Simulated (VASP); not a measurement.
# A VASP study of NbAs2 (r2SCAN + rVV10): structure first, properties next

How well does r2SCAN + rVV10 reproduce what experiment finds for NbAs2? The cell is relaxed first, and properties follow on it. The steps: relaxing cell and atoms (r2SCAN + rVV10), density, ELF and potential (r2SCAN + rVV10), bands along the symmetry lines (r2SCAN + rVV10), total and projected DOS (r2SCAN + rVV10), vibrations at Γ (r2SCAN + rVV10) and band structure (r2SCAN + rVV10 + SOC). The start is a cell from a database of measured crystal structures.

Program: VASP 6.6.1. Level of theory: r2SCAN with rVV10; plane waves and PAW (Nb_sv, As), in the first sound run; inputs show where later runs differ. Results are calculated unless marked as measured.

Experimental background.

For NbAs2, monoclinic C12/m1 (crystals grown by iodine vapour transport, ground to powder), “Negative Magnetoresistance in Topological Semimetals of Transition-Metal Dipnictides with Nontrivial Z2 Indices” (2016, arxiv:1603.04056) gives, by powder XRD, Rietveld refinement: lattice constant a (a of the conventional monoclinic cell) 9.3556 Å [measurement temperature not stated; uncertainty printed as (0)]; lattice constant c (c of the conventional monoclinic cell) 7.7967 ± 0.0002 Å [measurement temperature not stated].

The database entry behind the starting cell differs from later determinations by our own check (b about 0.4 % long), so it need not match the best structure at ambient conditions.

## Step 1: The structure

Before any relaxation, the start is as follows. It takes space group C2/m (No. 12, monoclinic). Conventional cell: a = 9.368 Å, b = 3.396 Å, c = 7.799 Å, α = 90.00°, β = 119.42°, γ = 90.00°. Nearest to Nb lie 8 As at 2.66 to 2.74 Å. Nearest to As lie 5 Nb at 2.70 to 2.74 Å. Nearest to As lie 1 As at 2.44 Å and 3 Nb at 2.66 to 2.67 Å. Farther neighbours are not listed.

## Step 2: Relaxing cell and atoms (r2SCAN + rVV10)

The start need not lie at this functional's minimum. ISIF = 3 frees volume, shape and positions, and EDIFFG sets the threshold on forces and stress at which the search stops. r2SCAN adds the kinetic-energy density, costs more than a GGA and is run with LASPH. LUSE_VDW switches on a nonlocal correlation term for dispersion.

Input file INCAR:

```
SYSTEM = NbAs2
PREC = Accurate
ENCUT = 400
EDIFF = 1E-06
NELM = 100
ISMEAR = 0
SIGMA = 0.05
LREAL = .FALSE.
ALGO = Normal
METAGGA = R2SCAN
LUSE_VDW = .TRUE.
IVDW_NL = 2
BPARAM = 11.95
CPARAM = 0.0093
LASPH = .TRUE.
NBANDS = 29
LORBIT = 11
LWAVE = .FALSE.
LCHARG = .FALSE.
KPAR = 4
IBRION = 2
NSW = 60
ISIF = 3
EDIFFG = -0.01
```

Input file POSCAR:

```
NbAs2
1.0
    4.6840000000     -1.6980000000      0.0000000000
    4.6840000000      1.6980000000      0.0000000000
   -3.8309299028      0.0000000000      6.7932596800
Nb As
2 4
Direct
    0.1574000000      0.1574000000      0.1965000000
    0.8426000000      0.8426000000      0.8035000000
    0.4059000000      0.4059000000      0.1084000000
    0.5941000000      0.5941000000      0.8916000000
    0.8600000000      0.8600000000      0.4720000000
    0.1400000000      0.1400000000      0.5280000000
```

Input file KPOINTS:

```
Automatic mesh
0
Gamma
6 6 3
0 0 0
```

Potentials, in the order of the species: Nb_sv and As (PBE family, release 64).

On the command line:

```bash
$ mpirun -np 4 vasp_std
```

What it wrote:

```text
[banner, memory and clock lines left out]
running    4 mpi-ranks, on    1 nodes
 distrk:  each k-point on    1 cores,    4 groups
 distr:  one band on    1 cores,    1 groups

 POSCAR found type information on POSCAR NbAs
 POSCAR found :  2 types and       6 ions
|                                                                             |
|               ----> ADVICE to this user running VASP <----                  |
|                                                                             |
|     You have switched on vdW-DFT.                                           |
|     This routine was written and supplied by Jiri Klimes. We recommend      |
|     that you carefully read and cite the following publications:            |
|       J. Klimes, D.R. Bowler, A. Michelides                                 |
|          J. Phys.: Cond Matt. 22 022201 (2010)                              |
|       J. Klimes, D.R. Bowler, A. Michelides                                 |
|          Phys. Rev. B. 83, 195131 (2011)                                    |
|     and references therein.                                                 |
|                                                                             |

|                                                                             |
|               ----> ADVICE to this user running VASP <----                  |
|                                                                             |
|     You enforced a specific xc type in the INCAR file but a different       |
|     [... a line on the potential file left out ...]
|     I HOPE YOU KNOW WHAT YOU ARE DOING!                                     |
|                                                                             |

 LDA part: xc-table for (None), standard interpolation
 POSCAR, INCAR and KPOINTS ok, starting setup
 FFT: planning ... GRIDC
 FFT: planning ... GRID_SOFT
 FFT: planning ... GRID
 WAVECAR not read
 entering main loop
       N       E                     dE             d eps       ncg     rms          rms(c)
Total rVV10 correction in eV:      0.7555839    53.8616606
Total rVV10 correction in eV:      0.7555839    53.8616606
Total rVV10 correction in eV:      0.7555839    53.8616606
Total rVV10 correction in eV:      0.7555839    53.8616606
DAV:   1     0.264718073236E+03    0.26472E+03   -0.20959E+04  2020   0.127E+03
DAV:   2    -0.958771783535E+02   -0.36060E+03   -0.35007E+03  2592   0.433E+02
DAV:   3    -0.124573790256E+03   -0.28697E+02   -0.28155E+02  3272   0.927E+01
DAV:   4    -0.127586741324E+03   -0.30130E+01   -0.29976E+01  3192   0.258E+01
DAV:   5    -0.127670039923E+03   -0.83299E-01   -0.83205E-01  3015   0.433E+00    0.151E+01
Total rVV10 correction in eV:      0.7371471    53.8616609
Total rVV10 correction in eV:      0.7371471    53.8616609
Total rVV10 correction in eV:      0.7371471    53.8616609
Total rVV10 correction in eV:      0.7371471    53.8616609
DAV:   6    -0.111333596028E+03    0.16336E+02   -0.11217E+01  3312   0.275E+01    0.382E+00
Total rVV10 correction in eV:      0.7351958    53.8616609
Total rVV10 correction in eV:      0.7351958    53.8616609
Total rVV10 correction in eV:      0.7351958    53.8616609
Total rVV10 correction in eV:      0.7351958    53.8616609
DAV:   7    -0.111403732245E+03   -0.70136E-01   -0.42092E-01  2544   0.410E+00    0.233E+00
Total rVV10 correction in eV:      0.7353699    53.8616609
Total rVV10 correction in eV:      0.7353699    53.8616609
Total rVV10 correction in eV:      0.7353699    53.8616609
Total rVV10 correction in eV:      0.7353699    53.8616609
DAV:   8    -0.111435560972E+03   -0.31829E-01   -0.11792E-01  2680   0.252E+00    0.565E-01
Total rVV10 correction in eV:      0.7365591    53.8616609
Total rVV10 correction in eV:      0.7365591    53.8616609
Total rVV10 correction in eV:      0.7365591    53.8616609
Total rVV10 correction in eV:      0.7365591    53.8616609
DAV:   9    -0.111439467010E+03   -0.39060E-02   -0.17548E-02  3459   0.772E-01    0.282E-01
Total rVV10 correction in eV:      0.7371784    53.8616609
Total rVV10 correction in eV:      0.7371784    53.8616609
Total rVV10 correction in eV:      0.7371784    53.8616609
Total rVV10 correction in eV:      0.7371784    53.8616609
DAV:  10    -0.111439942473E+03   -0.47546E-03   -0.15948E-03  2448   0.248E-01    0.125E-01
Total rVV10 correction in eV:      0.7375752    53.8616609
Total rVV10 correction in eV:      0.7375752    53.8616609
Total rVV10 correction in eV:      0.7375752    53.8616609
Total rVV10 correction in eV:      0.7375752    53.8616609
DAV:  11    -0.111440131733E+03   -0.18926E-03   -0.34126E-04  2707   0.134E-01    0.383E-02
Total rVV10 correction in eV:      0.7376504    53.8616609
Total rVV10 correction in eV:      0.7376504    53.8616609
Total rVV10 correction in eV:      0.7376504    53.8616609
Total rVV10 correction in eV:      0.7376504    53.8616609
DAV:  12    -0.111440136503E+03   -0.47697E-05   -0.46109E-05  3432   0.417E-02    0.774E-03
Total rVV10 correction in eV:      0.7376722    53.8616609
Total rVV10 correction in eV:      0.7376722    53.8616609
Total rVV10 correction in eV:      0.7376722    53.8616609
Total rVV10 correction in eV:      0.7376722    53.8616609
DAV:  13    -0.111440137597E+03   -0.10942E-05   -0.48198E-06  2198   0.170E-02    0.326E-03
Total rVV10 correction in eV:      0.7376707    53.8616609
Total rVV10 correction in eV:      0.7376707    53.8616609
Total rVV10 correction in eV:      0.7376707    53.8616609
Total rVV10 correction in eV:      0.7376707    53.8616609
DAV:  14    -0.111440137220E+03    0.37673E-06   -0.49379E-07  1496   0.518E-03
Total rVV10 correction in eV:      0.7376741    53.8616609
Total rVV10 correction in eV:      0.7376741    53.8616609
Total rVV10 correction in eV:      0.7376741    53.8616609
Total rVV10 correction in eV:      0.7376741    53.8616609
Total rVV10 correction in eV:      0.7376729    53.8616609
Total rVV10 correction in eV:      0.7376729    53.8616609
Total rVV10 correction in eV:      0.7376729    53.8616609
Total rVV10 correction in eV:      0.7376729    53.8616609
   1 F= -.11144014E+03 E0= -.11143942E+03  d E =-.111440E+03
 curvature:   0.00 expect dE= 0.000E+00 dE for cont linesearch  0.000E+00
 trial: gam= 0.00000 g(F)=  0.262E-02 g(S)=  0.252E-03 ort = 0.000E+00 (trialstep = 0.100E+01)
 search vector abs. value=  0.287E-02
 bond charge predicted
       N       E                     dE             d eps       ncg     rms          rms(c)
Total rVV10 correction in eV:      0.7380391    53.8616609
Total rVV10 correction in eV:      0.7380391    53.8616609
Total rVV10 correction in eV:      0.7380391    53.8616609
Total rVV10 correction in eV:      0.7380391    53.8616609
DAV:   1    -0.111441577978E+03   -0.14404E-02   -0.12510E-01  2199   0.253E+00    0.162E-01
Total rVV10 correction in eV:      0.7385122    53.8616608
Total rVV10 correction in eV:      0.7385122    53.8616608
Total rVV10 correction in eV:      0.7385122    53.8616608
Total rVV10 correction in eV:      0.7385122    53.8616608
DAV:   2    -0.111442153988E+03   -0.57601E-03   -0.97563E-03  2592   0.696E-01    0.785E-02
Total rVV10 correction in eV:      0.7387307    53.8616608
Total rVV10 correction in eV:      0.7387307    53.8616608
Total rVV10 correction in eV:      0.7387307    53.8616608
Total rVV10 correction in eV:      0.7387307    53.8616608
DAV:   3    -0.111442117009E+03    0.36979E-04   -0.55950E-04  3018   0.170E-01    0.376E-02
Total rVV10 correction in eV:      0.7388367    53.8616608
Total rVV10 correction in eV:      0.7388367    53.8616608
Total rVV10 correction in eV:      0.7388367    53.8616608
Total rVV10 correction in eV:      0.7388367    53.8616608
DAV:   4    -0.111442107125E+03    0.98840E-05   -0.11362E-04  3416   0.562E-02    0.139E-02
Total rVV10 correction in eV:      0.7388675    53.8616608
Total rVV10 correction in eV:      0.7388675    53.8616608
Total rVV10 correction in eV:      0.7388675    53.8616608
Total rVV10 correction in eV:      0.7388675    53.8616608
DAV:   5    -0.111442107370E+03   -0.24568E-06   -0.23352E-05  3511   0.290E-02    0.125E-02
Total rVV10 correction in eV:      0.7388708    53.8616608
Total rVV10 correction in eV:      0.7388708    53.8616608
Total rVV10 correction in eV:      0.7388708    53.8616608
Total rVV10 correction in eV:      0.7388708    53.8616608
DAV:   6    -0.111442106799E+03    0.57088E-06   -0.18064E-06  1664   0.102E-02
Total rVV10 correction in eV:      0.7388953    53.8616608
Total rVV10 correction in eV:      0.7388953    53.8616608
Total rVV10 correction in eV:      0.7388953    53.8616608
Total rVV10 correction in eV:      0.7388953    53.8616608
Total rVV10 correction in eV:      0.7388919    53.8616608
Total rVV10 correction in eV:      0.7388919    53.8616608
Total rVV10 correction in eV:      0.7388919    53.8616608
Total rVV10 correction in eV:      0.7388919    53.8616608
   2 F= -.11144211E+03 E0= -.11144139E+03  d E =-.196958E-02
[...]
3 F= -.11144243E+03 E0= -.11144172E+03  d E =-.229038E-02
[...]
4 F= -.11144272E+03 E0= -.11144208E+03  d E =-.294827E-03
[...]
5 F= -.11144273E+03 E0= -.11144207E+03  d E =-.299454E-03
[...]
6 F= -.11144282E+03 E0= -.11144216E+03  d E =-.937200E-04
[...]
7 F= -.11144283E+03 E0= -.11144217E+03  d E =-.106668E-03
 curvature:  -1.06 expect dE=-0.467E-04 dE for cont linesearch -0.282E-09
 trial: gam= 0.31781 g(F)=  0.387E-04 g(S)=  0.547E-05 ort = 0.205E-06 (trialstep = 0.122E+01)
 search vector abs. value=  0.602E-04
 bond charge predicted
       N       E                     dE             d eps       ncg     rms          rms(c)
Total rVV10 correction in eV:      0.7400863    53.8616607
Total rVV10 correction in eV:      0.7400863    53.8616607
Total rVV10 correction in eV:      0.7400863    53.8616607
Total rVV10 correction in eV:      0.7400863    53.8616607
DAV:   1    -0.111442854266E+03   -0.20636E-04   -0.42706E-03  2138   0.486E-01    0.385E-02
Total rVV10 correction in eV:      0.7401797    53.8616607
Total rVV10 correction in eV:      0.7401797    53.8616607
Total rVV10 correction in eV:      0.7401797    53.8616607
Total rVV10 correction in eV:      0.7401797    53.8616607
DAV:   2    -0.111442862550E+03   -0.82836E-05   -0.35599E-04  2654   0.132E-01    0.180E-02
Total rVV10 correction in eV:      0.7402191    53.8616607
Total rVV10 correction in eV:      0.7402191    53.8616607
Total rVV10 correction in eV:      0.7402191    53.8616607
Total rVV10 correction in eV:      0.7402191    53.8616607
DAV:   3    -0.111442858298E+03    0.42512E-05   -0.19891E-05  2931   0.324E-02    0.795E-03
Total rVV10 correction in eV:      0.7402445    53.8616607
Total rVV10 correction in eV:      0.7402445    53.8616607
Total rVV10 correction in eV:      0.7402445    53.8616607
Total rVV10 correction in eV:      0.7402445    53.8616607
DAV:   4    -0.111442857175E+03    0.11234E-05   -0.59070E-06  2750   0.148E-02    0.310E-03
Total rVV10 correction in eV:      0.7402458    53.8616607
Total rVV10 correction in eV:      0.7402458    53.8616607
Total rVV10 correction in eV:      0.7402458    53.8616607
Total rVV10 correction in eV:      0.7402458    53.8616607
DAV:   5    -0.111442856788E+03    0.38649E-06   -0.59793E-07  1394   0.526E-03
Total rVV10 correction in eV:      0.7402515    53.8616607
Total rVV10 correction in eV:      0.7402515    53.8616607
Total rVV10 correction in eV:      0.7402515    53.8616607
Total rVV10 correction in eV:      0.7402515    53.8616607
Total rVV10 correction in eV:      0.7402497    53.8616607
Total rVV10 correction in eV:      0.7402497    53.8616607
Total rVV10 correction in eV:      0.7402497    53.8616607
Total rVV10 correction in eV:      0.7402497    53.8616607
   8 F= -.11144286E+03 E0= -.11144217E+03  d E =-.230669E-04
 trial-energy change:   -0.000023  1 .order   -0.000025   -0.000054    0.000004
 step:   1.1294(harm=  1.1294)  dis= 0.00107  next Energy=  -111.442859 (dE=-0.250E-04)
 reached required accuracy - stopping structural energy minimisation
```

Run time: 9.9 min. Hardware: 4 MPI ranks of Intel Xeon Platinum 8488C (Sapphire Rapids), shared host; peak memory 1.9 GiB; 39 min of CPU time.

The logs omit lines about the potential files and the build; timing stands in the text.

From OUTCAR (step 2):

```text
ion  position               nearest neighbor table
   1  0.157  0.157  0.197-   5 2.66   5 2.66   6 2.67   3 2.70   3 2.70   3 2.73   4 2.74   4 2.74
                             2 3.04
   2  0.843  0.843  0.803-   6 2.66   6 2.66   5 2.67   4 2.70   4 2.70   4 2.73   3 2.74   3 2.74
                             1 3.04
   3  0.406  0.406  0.108-   1 2.70   1 2.70   1 2.73   2 2.74   2 2.74
   4  0.594  0.594  0.892-   2 2.70   2 2.70   2 2.73   1 2.74   1 2.74
   5  0.860  0.860  0.472-   6 2.44   1 2.66   1 2.66   2 2.67   6 2.86   6 2.86
   6  0.140  0.140  0.528-   5 2.44   2 2.66   2 2.66   1 2.67   5 2.86   5 2.86

  LATTYP: Found a base centered monoclinic cell.
 ALAT       =     9.3680000000
 B/A-ratio  =     0.3625106746
 C/A-ratio  =     0.8325149445
 COS(beta)  =    -0.4912078347

 Subroutine GETGRP returns: Found  4 space group operations
 (whereof  4 operations were pure point group operations)

The static configuration has the point symmetry C_2h.

 Found     34 irreducible k-points:

   k-points           NKPTS =     34   k-points in BZ     NKDIM =     34   number of bands    NBANDS=     29

   dimension x,y,z NGX =    32 NGY =   32 NGZ =   54
   dimension x,y,z NGXF=    64 NGYF=   64 NGZF=  108

   ENCUT  =  400.0 eV  29.40 Ry    5.42 a.u.   8.12  8.12 12.72*2*pi/ulx,y,z

   NELECT =      46.0000    total number of electrons

 k-points in reciprocal lattice and weights: Automatic mesh
   0.00000000  0.00000000  0.00000000       0.009
   0.16666667  0.00000000  0.00000000       0.037
   0.33333333  0.00000000  0.00000000       0.037
   0.50000000  0.00000000  0.00000000       0.019
   0.16666667  0.16666667  0.00000000       0.019
   0.33333333  0.16666667  0.00000000       0.037
   0.50000000  0.16666667  0.00000000       0.037
  -0.33333333  0.16666667 -0.00000000       0.037
  -0.16666667  0.16666667  0.00000000       0.019
[...]
-0.16666667 -0.33333333  0.33333333       0.037
  -0.16666667 -0.16666667  0.33333333       0.019

 average (electrostatic) potential at core
       1 -85.9626       2 -85.9626       3 -50.7326       4 -50.7326       5 -50.9874
       6 -50.9874

 E-fermi :   8.0890

 k-point     1 :       0.0000    0.0000    0.0000
  band No.  band energies     occupation
    ...
     19       6.2208      2.00000
     20       6.2783      2.00000
     21       6.9551      2.00000
     22       7.1349      2.00000
     23       7.8370      2.00000
     24       8.9751      0.00000
     25       9.4930      0.00000
     26      10.0460      0.00000
     27      11.0625      0.00000
     28      11.3223      0.00000
    ...

 k-point     2 :       0.1667    0.0000    0.0000
  band No.  band energies     occupation
    ...
     19       5.8845      2.00000
     20       6.1641      2.00000
     21       6.5245      2.00000
     22       6.7189      2.00000
     23       7.6206      2.00000
     24       9.2318      0.00000
     25       9.3498      0.00000
     26      10.1550      0.00000
     27      10.5809      0.00000
     28      11.1831      0.00000
    ...

 k-point     3 :       0.3333    0.0000    0.0000
  band No.  band energies     occupation
    ...
     19       5.5866      2.00000
     20       6.0889      2.00000
     21       6.2526      2.00000
     22       6.3187      2.00000
     23       6.9561      2.00000
     24       9.4452      0.00000
     25       9.7325      0.00000
     26      10.3202      0.00000
     27      10.6048      0.00000
     28      11.0322      0.00000
    ...

  Total       -0.0312668     -0.0188904     -0.0198335      0.0000000      0.0000000      0.0127229
  in kB       -0.4623783     -0.2793540     -0.2933011      0.0000000      0.0000000      0.1881475
  external PRESSURE =      -0.3450111 kB  Pullay stress =       0.0000000 kB

  energy-cutoff  :      400.00
  volume of cell :      108.34
      direct lattice vectors                 reciprocal lattice vectors
     4.680952337 -1.701137492 -0.006165439     0.106895232 -0.293920981  0.060252666
     4.680952337  1.701137492 -0.006165439     0.106895232  0.293920981  0.060252666
    -3.837369314  0.000000000  6.807939131     0.000193614  0.000000000  0.146996462

 POSITION                                       TOTAL-FORCE (eV/Angst)
 -----------------------------------------------------------------------------------
      0.72020      0.00000      1.33632        -0.000621      0.000000     -0.002913
      4.80434      0.00000      5.45929         0.000621      0.000000      0.002913
      3.38797      0.00000      0.71754        -0.001699      0.000000     -0.002824
      2.13656      0.00000      6.07807         0.001699      0.000000      0.002824
      6.23789      0.00000      3.20000        -0.003418      0.000000     -0.001555
     -0.71336      0.00000      3.59560         0.003418      0.000000      0.001555
 -----------------------------------------------------------------------------------
    total drift:                               -0.000000     -0.000000      0.000000

  FREE ENERGIE OF THE ION-ELECTRON SYSTEM (eV)
  ---------------------------------------------------
  free  energy   TOTEN  =      -111.4428567885 eV

  energy  without entropy=     -111.4414861532  energy(sigma->0) =     -111.44217147

 reached required accuracy - stopping structural energy minimisation

 total charge
# of ion       s       p       d       tot
------------------------------------------
    1        2.154   6.021   2.437  10.613
    2        2.154   6.021   2.437  10.613
    3        1.227   1.562   0.058   2.847
    4        1.227   1.562   0.058   2.847
    5        1.236   1.531   0.065   2.832
    6        1.236   1.531   0.065   2.832
--------------------------------------------------
tot          9.234  18.230   5.121  32.585

[... 3 further parts left out ...]
```

This mesh shows a gap, but another run on the same cell finds none, so it misses the points where the bands meet. The PAW data sets were made with PBE, which is usual practice but a small mismatch for other functionals. The run keeps the 4 symmetry operations of its start, so it cannot find a distortion of lower symmetry.

(Part 1 of 7 ends here.)

[Lines on the potential files, build, host, timing and source positions are cut from VASP's logs without a mark.]

[Logs are printed without paths, hosts, clocks, repeated set-up lines and the standing remarks that a program may print on its own settings, such as how far it seeks lower states.]

[Hosts, paths, dates, database ids (printed as entryN), source tags and the programs' standing remarks are cut or masked in the printed files.]

[A measured line is paired with the nearest computed mode of its activity, which favours agreement.]

[In band tables of VASP the shares of atoms and orbitals are scaled to a sum of 1 inside the atoms' spheres.]
